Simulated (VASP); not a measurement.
# ScZn (Pm-3m) in VASP: single point with PBEsol

Aim: the single point of ScZn with PBEsol.

Everything below comes from runs of VASP 6.6.1. Logs are shortened: lines on timing, memory, paths and dates and some standing lists are left out, and cuts for length are marked.

### Step 1. The cell of the first run

It takes space group Pm-3m (No. 221, cubic). The conventional cell has a = 3.350 Å, b = 3.350 Å, c = 3.350 Å, α = 90.00°, β = 90.00°, γ = 90.00°. Sc (site symmetry m-3m) has 8 Zn at 2.90 Å and 6 Sc at 3.35 Å within 3.8 Å. Within 3.8 Å of Zn (site symmetry m-3m) lie 8 Sc at 2.90 Å and 6 Zn at 3.35 Å.

### Step 2. Single point, PBEsol

File INCAR:

```
SYSTEM = ScZn
PREC = Accurate
ENCUT = 520
EDIFF = 1E-7
ISMEAR = 0
SIGMA = 0.05
LREAL = .False.
LASPH = .True.
NELM = 80
ALGO = Fast
ISIF = 2
LWAVE = .False.
LCHARG = .True.
GGA = PS
LELF = .True.
LVHAR = .True.
NBANDS = 18
```

File KPOINTS:

```
regular mesh
0
Gamma
  10 10 10
  0 0 0
```

File POSCAR:

```
ScZn
1.0
    3.3500000000      0.0000000000      0.0000000000
    0.0000000000      3.3500000000      0.0000000000
    0.0000000000      0.0000000000      3.3500000000
Sc Zn
1 1
Direct
    0.0000000000      0.0000000000      0.0000000000
    0.5000000000      0.5000000000      0.5000000000
```

Potentials or basis: VASP PAW PBE potentials, release 64 (Sc_sv, Zn).

Launch:

```
cat potpaw_PBE.64/Sc_sv/POTCAR potpaw_PBE.64/Zn/POTCAR > POTCAR
mpirun -np 1 vasp_std > vasp.out
```

OUTCAR:

```text
SYSTEM = ScZn
   PREC = Accurate
   ENCUT = 520
   EDIFF = 1E-7
   ISMEAR = 0
   LREAL = .False.
   LASPH = .True.
   NELM = 80
   ISIF = 2
   GGA = PS

 ion  position               nearest neighbor table
   1  0.000  0.000  0.000-   2 2.90   2 2.90   2 2.90   2 2.90   2 2.90   2 2.90   2 2.90   2 2.90

   2  0.500  0.500  0.500-   1 2.90   1 2.90   1 2.90   1 2.90   1 2.90   1 2.90   1 2.90   1 2.90

  LATTYP: Found a simple cubic cell.
 ALAT       =     3.3500000000

  Lattice vectors:

 A1 = (   3.3500000000,   0.0000000000,   0.0000000000)
 A2 = (   0.0000000000,   3.3500000000,   0.0000000000)
 A3 = (   0.0000000000,   0.0000000000,   3.3500000000)

Analysis of symmetry for initial positions (statically):
=====================================================================
 Subroutine PRICEL returns:
 Original cell was already a primitive cell.

 Routine SETGRP: Setting up the symmetry group for a
 simple cubic supercell.

 Subroutine GETGRP returns: Found 48 space group operations
 (whereof 48 operations were pure point group operations)
 out of a pool of 48 trial point group operations.

The static configuration has the point symmetry O_h .

Analysis of symmetry for dynamics (positions and initial velocities):
=====================================================================
 Subroutine PRICEL returns:
 Original cell was already a primitive cell.

 Routine SETGRP: Setting up the symmetry group for a
 simple cubic supercell.

 Subroutine GETGRP returns: Found 48 space group operations
 (whereof 48 operations were pure point group operations)
 out of a pool of 48 trial point group operations.

The dynamic configuration has the point symmetry O_h .

 Subroutine INISYM returns: Found 48 space group operations
 (whereof 48 operations are pure point group operations),
 and found     1 'primitive' translations

----------------------------------------------------------------------------------------

                                     Primitive cell

  volume of cell :      37.5954

  direct lattice vectors                    reciprocal lattice vectors
     3.350000000  0.000000000  0.000000000     0.298507463  0.000000000  0.000000000
     0.000000000  3.350000000  0.000000000     0.000000000  0.298507463  0.000000000
     0.000000000  0.000000000  3.350000000     0.000000000  0.000000000  0.298507463

  length of vectors
     3.350000000  3.350000000  3.350000000     0.298507463  0.298507463  0.298507463

  position of ions in fractional coordinates (direct lattice)
     0.000000000  0.000000000  0.000000000
     0.500000000  0.500000000  0.500000000

  ion indices of the primitive-cell ions
   primitive index   ion index
                 1           1
                 2           2

----------------------------------------------------------------------------------------

 KPOINTS: regular mesh

Automatic generation of k-mesh.
 Grid dimensions read from file:
 generate k-points for:   10   10   10

 Generating k-lattice:

  Cartesian coordinates                     Fractional coordinates (reciprocal lattice)
     0.029850746  0.000000000  0.000000000     0.100000000  0.000000000  0.000000000
     0.000000000  0.029850746  0.000000000     0.000000000  0.100000000  0.000000000
     0.000000000  0.000000000  0.029850746     0.000000000  0.000000000  0.100000000

  Length of vectors
     0.029850746  0.029850746  0.029850746

  Shift w.r.t. Gamma in fractional coordinates (k-lattice)
     0.000000000  0.000000000  0.000000000

 Subroutine IBZKPT returns following result:
 ===========================================

 Found     56 irreducible k-points:

 Following reciprocal coordinates:
            Coordinates               Weight
  0.000000  0.000000  0.000000      1.000000
  0.100000  0.000000  0.000000      6.000000
  0.200000  0.000000  0.000000      6.000000
  0.300000  0.000000  0.000000      6.000000
  0.400000  0.000000  0.000000      6.000000
  0.500000  0.000000  0.000000      3.000000
[... 16 lines left out ...]
  0.200000  0.100000  0.100000     24.000000
  0.300000  0.100000  0.100000     24.000000
 [... further k-points ...]
   k-points           NKPTS =     56   k-points in BZ     NKDIM =     56   number of bands    NBANDS=     18
   number of dos      NEDOS =    301   number of ions     NIONS =      2
   total plane-waves  NPLWV =  21952
   dimension x,y,z NGX =    28 NGY =   28 NGZ =   28
   dimension x,y,z NGXF=    56 NGYF=   56 NGZF=   56
   ions per type =               1   1
   NGX,Y,Z   is equivalent  to a cutoff of  13.90, 13.90, 13.90 a.u.
   NGXF,Y,Z  is equivalent  to a cutoff of  27.79, 27.79, 27.79 a.u.
 SYSTEM =  ScZn
   PREC   = accura    normal or accurate (medium, high low for compatibility)
   ISTART =      0    job   : 0-new  1-cont  2-samecut
   ICHARG =      2    charge: 1-file 2-atom 10-const
   ISPIN  =      1    spin polarized calculation?
   LNONCOLLINEAR =      F non collinear calculations
   LSORBIT =      F    spin-orbit coupling
   LASPH  =      T    aspherical Exc in radial PAW
   ENCUT  =  520.0 eV  38.22 Ry    6.18 a.u.   6.23  6.23  6.23*2*pi/ulx,y,z
   NELM   =     80;   NELMIN=  2; NELMDL= -5     # of ELM steps
   EDIFF  = 0.1E-06   stopping-criterion for ELM
   LREAL  =      F    real-space projection
   EDIFFG = 0.1E-05   stopping-criterion for IOM
   NSW    =      0    number of steps for IOM
   IBRION =     -1    ionic relax: 0-MD 1-quasi-New 2-CG
   NFREE  =      0    steps in history (QN), initial steepest desc. (CG)
   ISIF   =      2    stress and relaxation
   ISYM   =      2    0-nonsym 1-usesym 2-fastsym
   POTIM  = 0.5000    time-step for ionic-motion
   TEBEG  =    0.0;   TEEND  =   0.0 temperature during run
   PSTRESS=    0.0 pullay stress
   NELECT =      23.0000    total number of electrons
   NUPDOWN=      -1.0000    fix difference up-down
   EMIN   =  10.00;   EMAX   =-10.00  energy-range for DOS
   EFERMI =   0.00;   METHOD = LEGACY
   ISMEAR =     0;   SIGMA  =   0.05  broadening in eV -4-tet -1-fermi 0-gaus
   EFERMI_NEDOS =   21; number of points for ismear=-14 and -15
   IALGO  =     68    algorithm
   IMIX   =      4    mixing-type and parameters
     AMIX     =   0.40;   BMIX     =  1.00
     AMIX_MAG =   1.60;   BMIX_MAG =  1.00
  volume/ion in A,a.u.               =      18.80       126.85
  Fermi-wavevector in a.u.,A,eV,Ry     =   1.389758  2.626263 26.278678  1.931428
  Thomas-Fermi vector in A             =   2.513758
   LORBIT       =      0    0 simple, 1 ext, 2 COOP (PROOUT), +10 PAW based schemes
   GGA     = PS    functional components
   LHFCALC =     F    Hartree Fock is set to
   AEXX    =    0.0000 exact exchange contribution
   IVDW    =     0    specifies the selected vdW correction
   LEPSILON=     F    determine dielectric tensor
   LRPA    =     F    only Hartree local field effects (RPA)
 non-spin polarized calculation
 RMM-DIIS sequential band-by-band and
 Gauss-broadening in eV      SIGMA  =   0.05
  energy-cutoff  :      520.00
  volume of cell :       37.60
 maximum number of plane-waves:      1064
 NGX is ok and might be reduce to    28
   NGX = 13   NGY = 13   NGZ = 13

 number of electron      22.9999990 magnetization

 Free energy of the ion-electron system (eV)
  ---------------------------------------------------
  ext. energy  EPLUGINS =         0.00000000
  ---------------------------------------------------
  free energy    TOTEN  =        -8.94625075 eV

  energy without entropy =       -8.94407098  energy(sigma->0) =       -8.94516086

 E-fermi :   3.5295     XC(G=0): -10.9314

 val. band max:        3.5236028771   @ k =   0.5000   0.3000   0.1000
 cond. band min:       3.5405958476   @ k =   0.1000   0.0000   0.0000
 fundamental gap:      0.0169929706
 Fermi energy:         3.5294886515

 k-point     1 :       0.0000    0.0000    0.0000
  band No.  band energies     occupation
      1     -45.9552      2.00000
      2     -24.5900      2.00000
      3     -24.5900      2.00000
      4     -24.5900      2.00000
      5      -4.0920      2.00000
      6      -3.6031      2.00000
[... 10 lines left out ...]
     17       8.9206      0.00000
     18       8.9206      0.00000

 k-point     2 :       0.1000    0.0000    0.0000
  band No.  band energies     occupation
      1     -45.9537      2.00000
      2     -24.6074      2.00000
      3     -24.5885      2.00000
      4     -24.5885      2.00000
      5      -3.9445      2.00000
      6      -3.5947      2.00000
[... 10 lines left out ...]
     17       9.3394      0.00000
     18       9.3394      0.00000

 k-point     3 :       0.2000    0.0000    0.0000
  band No.  band energies     occupation
      1     -45.9499      2.00000
      2     -24.6529      2.00000
      3     -24.5847      2.00000
      4     -24.5847      2.00000
      5      -3.6126      2.00000
      6      -3.5728      2.00000
[... 10 lines left out ...]
     17      10.2904      0.00000
     18      10.2904      0.00000

 k-point     4 :       0.3000    0.0000    0.0000
  band No.  band energies     occupation
      1     -45.9451      2.00000
      2     -24.7086      2.00000
      3     -24.5800      2.00000
      4     -24.5800      2.00000
      5      -3.5455      2.00000
      6      -3.5088      2.00000
[... 375 lines left out ...]
      4     -24.6032      2.00000
      5      -3.6666      2.00000
      6      -3.5567      2.00000
[... 10 lines left out ...]
     17       8.9936      0.00000
     18       9.0100      0.00000

 k-point    23 :       0.2000    0.1000    0.1000
  band No.  band energies     occupation
      1     -45.9470      2.00000
      2     -24.6493      2.00000
      3     -24.6010      2.00000
      4     -24.5993      2.00000
      5      -3.5383      2.00000
      6      -3.5202      2.00000
[... 10 lines left out ...]
     17       9.6428      0.00000
     18       9.8551      0.00000

 k-point    24 :       0.3000    0.1000    0.1000
  band No.  band energies     occupation
      1     -45.9422      2.00000
      2     -24.7043      2.00000
      3     -24.5958      2.00000
      4     -24.5945      2.00000
      5      -3.5153      2.00000
      6      -3.4653      2.00000
[... 10 lines left out ...]
     17      10.4440      0.00000
     18      10.8410      0.00000

 [... further k-points ...]
[... 5 lines left out ...]
  --------------------------------------------------------------------------------------
  -------------------------------------------------------------------------------------
  Total       -0.7303275     -0.7303275     -0.7303275      0.0000000      0.0000000      0.0000000
  in kB      -31.1238871    -31.1238871    -31.1238871      0.0000000      0.0000000      0.0000000
  external PRESSURE =     -31.1238871 kB  Pullay stress =       0.0000000 kB

 VOLUME and BASIS-vectors are now :
 -----------------------------------------------------------------------------
  energy-cutoff  :      520.00
  volume of cell :       37.60
      direct lattice vectors                 reciprocal lattice vectors
     3.350000000  0.000000000  0.000000000     0.298507463  0.000000000  0.000000000
     0.000000000  3.350000000  0.000000000     0.000000000  0.298507463  0.000000000
     0.000000000  0.000000000  3.350000000     0.000000000  0.000000000  0.298507463

 POSITION                                       TOTAL-FORCE (eV/Angst)
 -----------------------------------------------------------------------------------
      0.00000      0.00000      0.00000         0.000000      0.000000      0.000000
      1.67500      1.67500      1.67500         0.000000      0.000000      0.000000
 -----------------------------------------------------------------------------------
    total drift:                                0.000000      0.000000      0.000000

  FREE ENERGIE OF THE ION-ELECTRON SYSTEM (eV)
  ---------------------------------------------------
  free  energy   TOTEN  =        -8.9462507455 eV

  energy  without entropy=       -8.9440709828  energy(sigma->0) =       -8.94516086
```

Wall time 36 s (1 thread of AMD EPYC 7R13 (Zen 3), shared host); peak memory 0.15 GiB.

What came out:

* Free energy: -8.9463 eV
* Pressure: -3.1 GPa
* Band gap on the k mesh: zero (an odd number of electrons rules out a gap without spin polarisation)

Caveat: the cell stands under tension; the PAW data sets were made with another functional, which shifts forces and pressure a little.
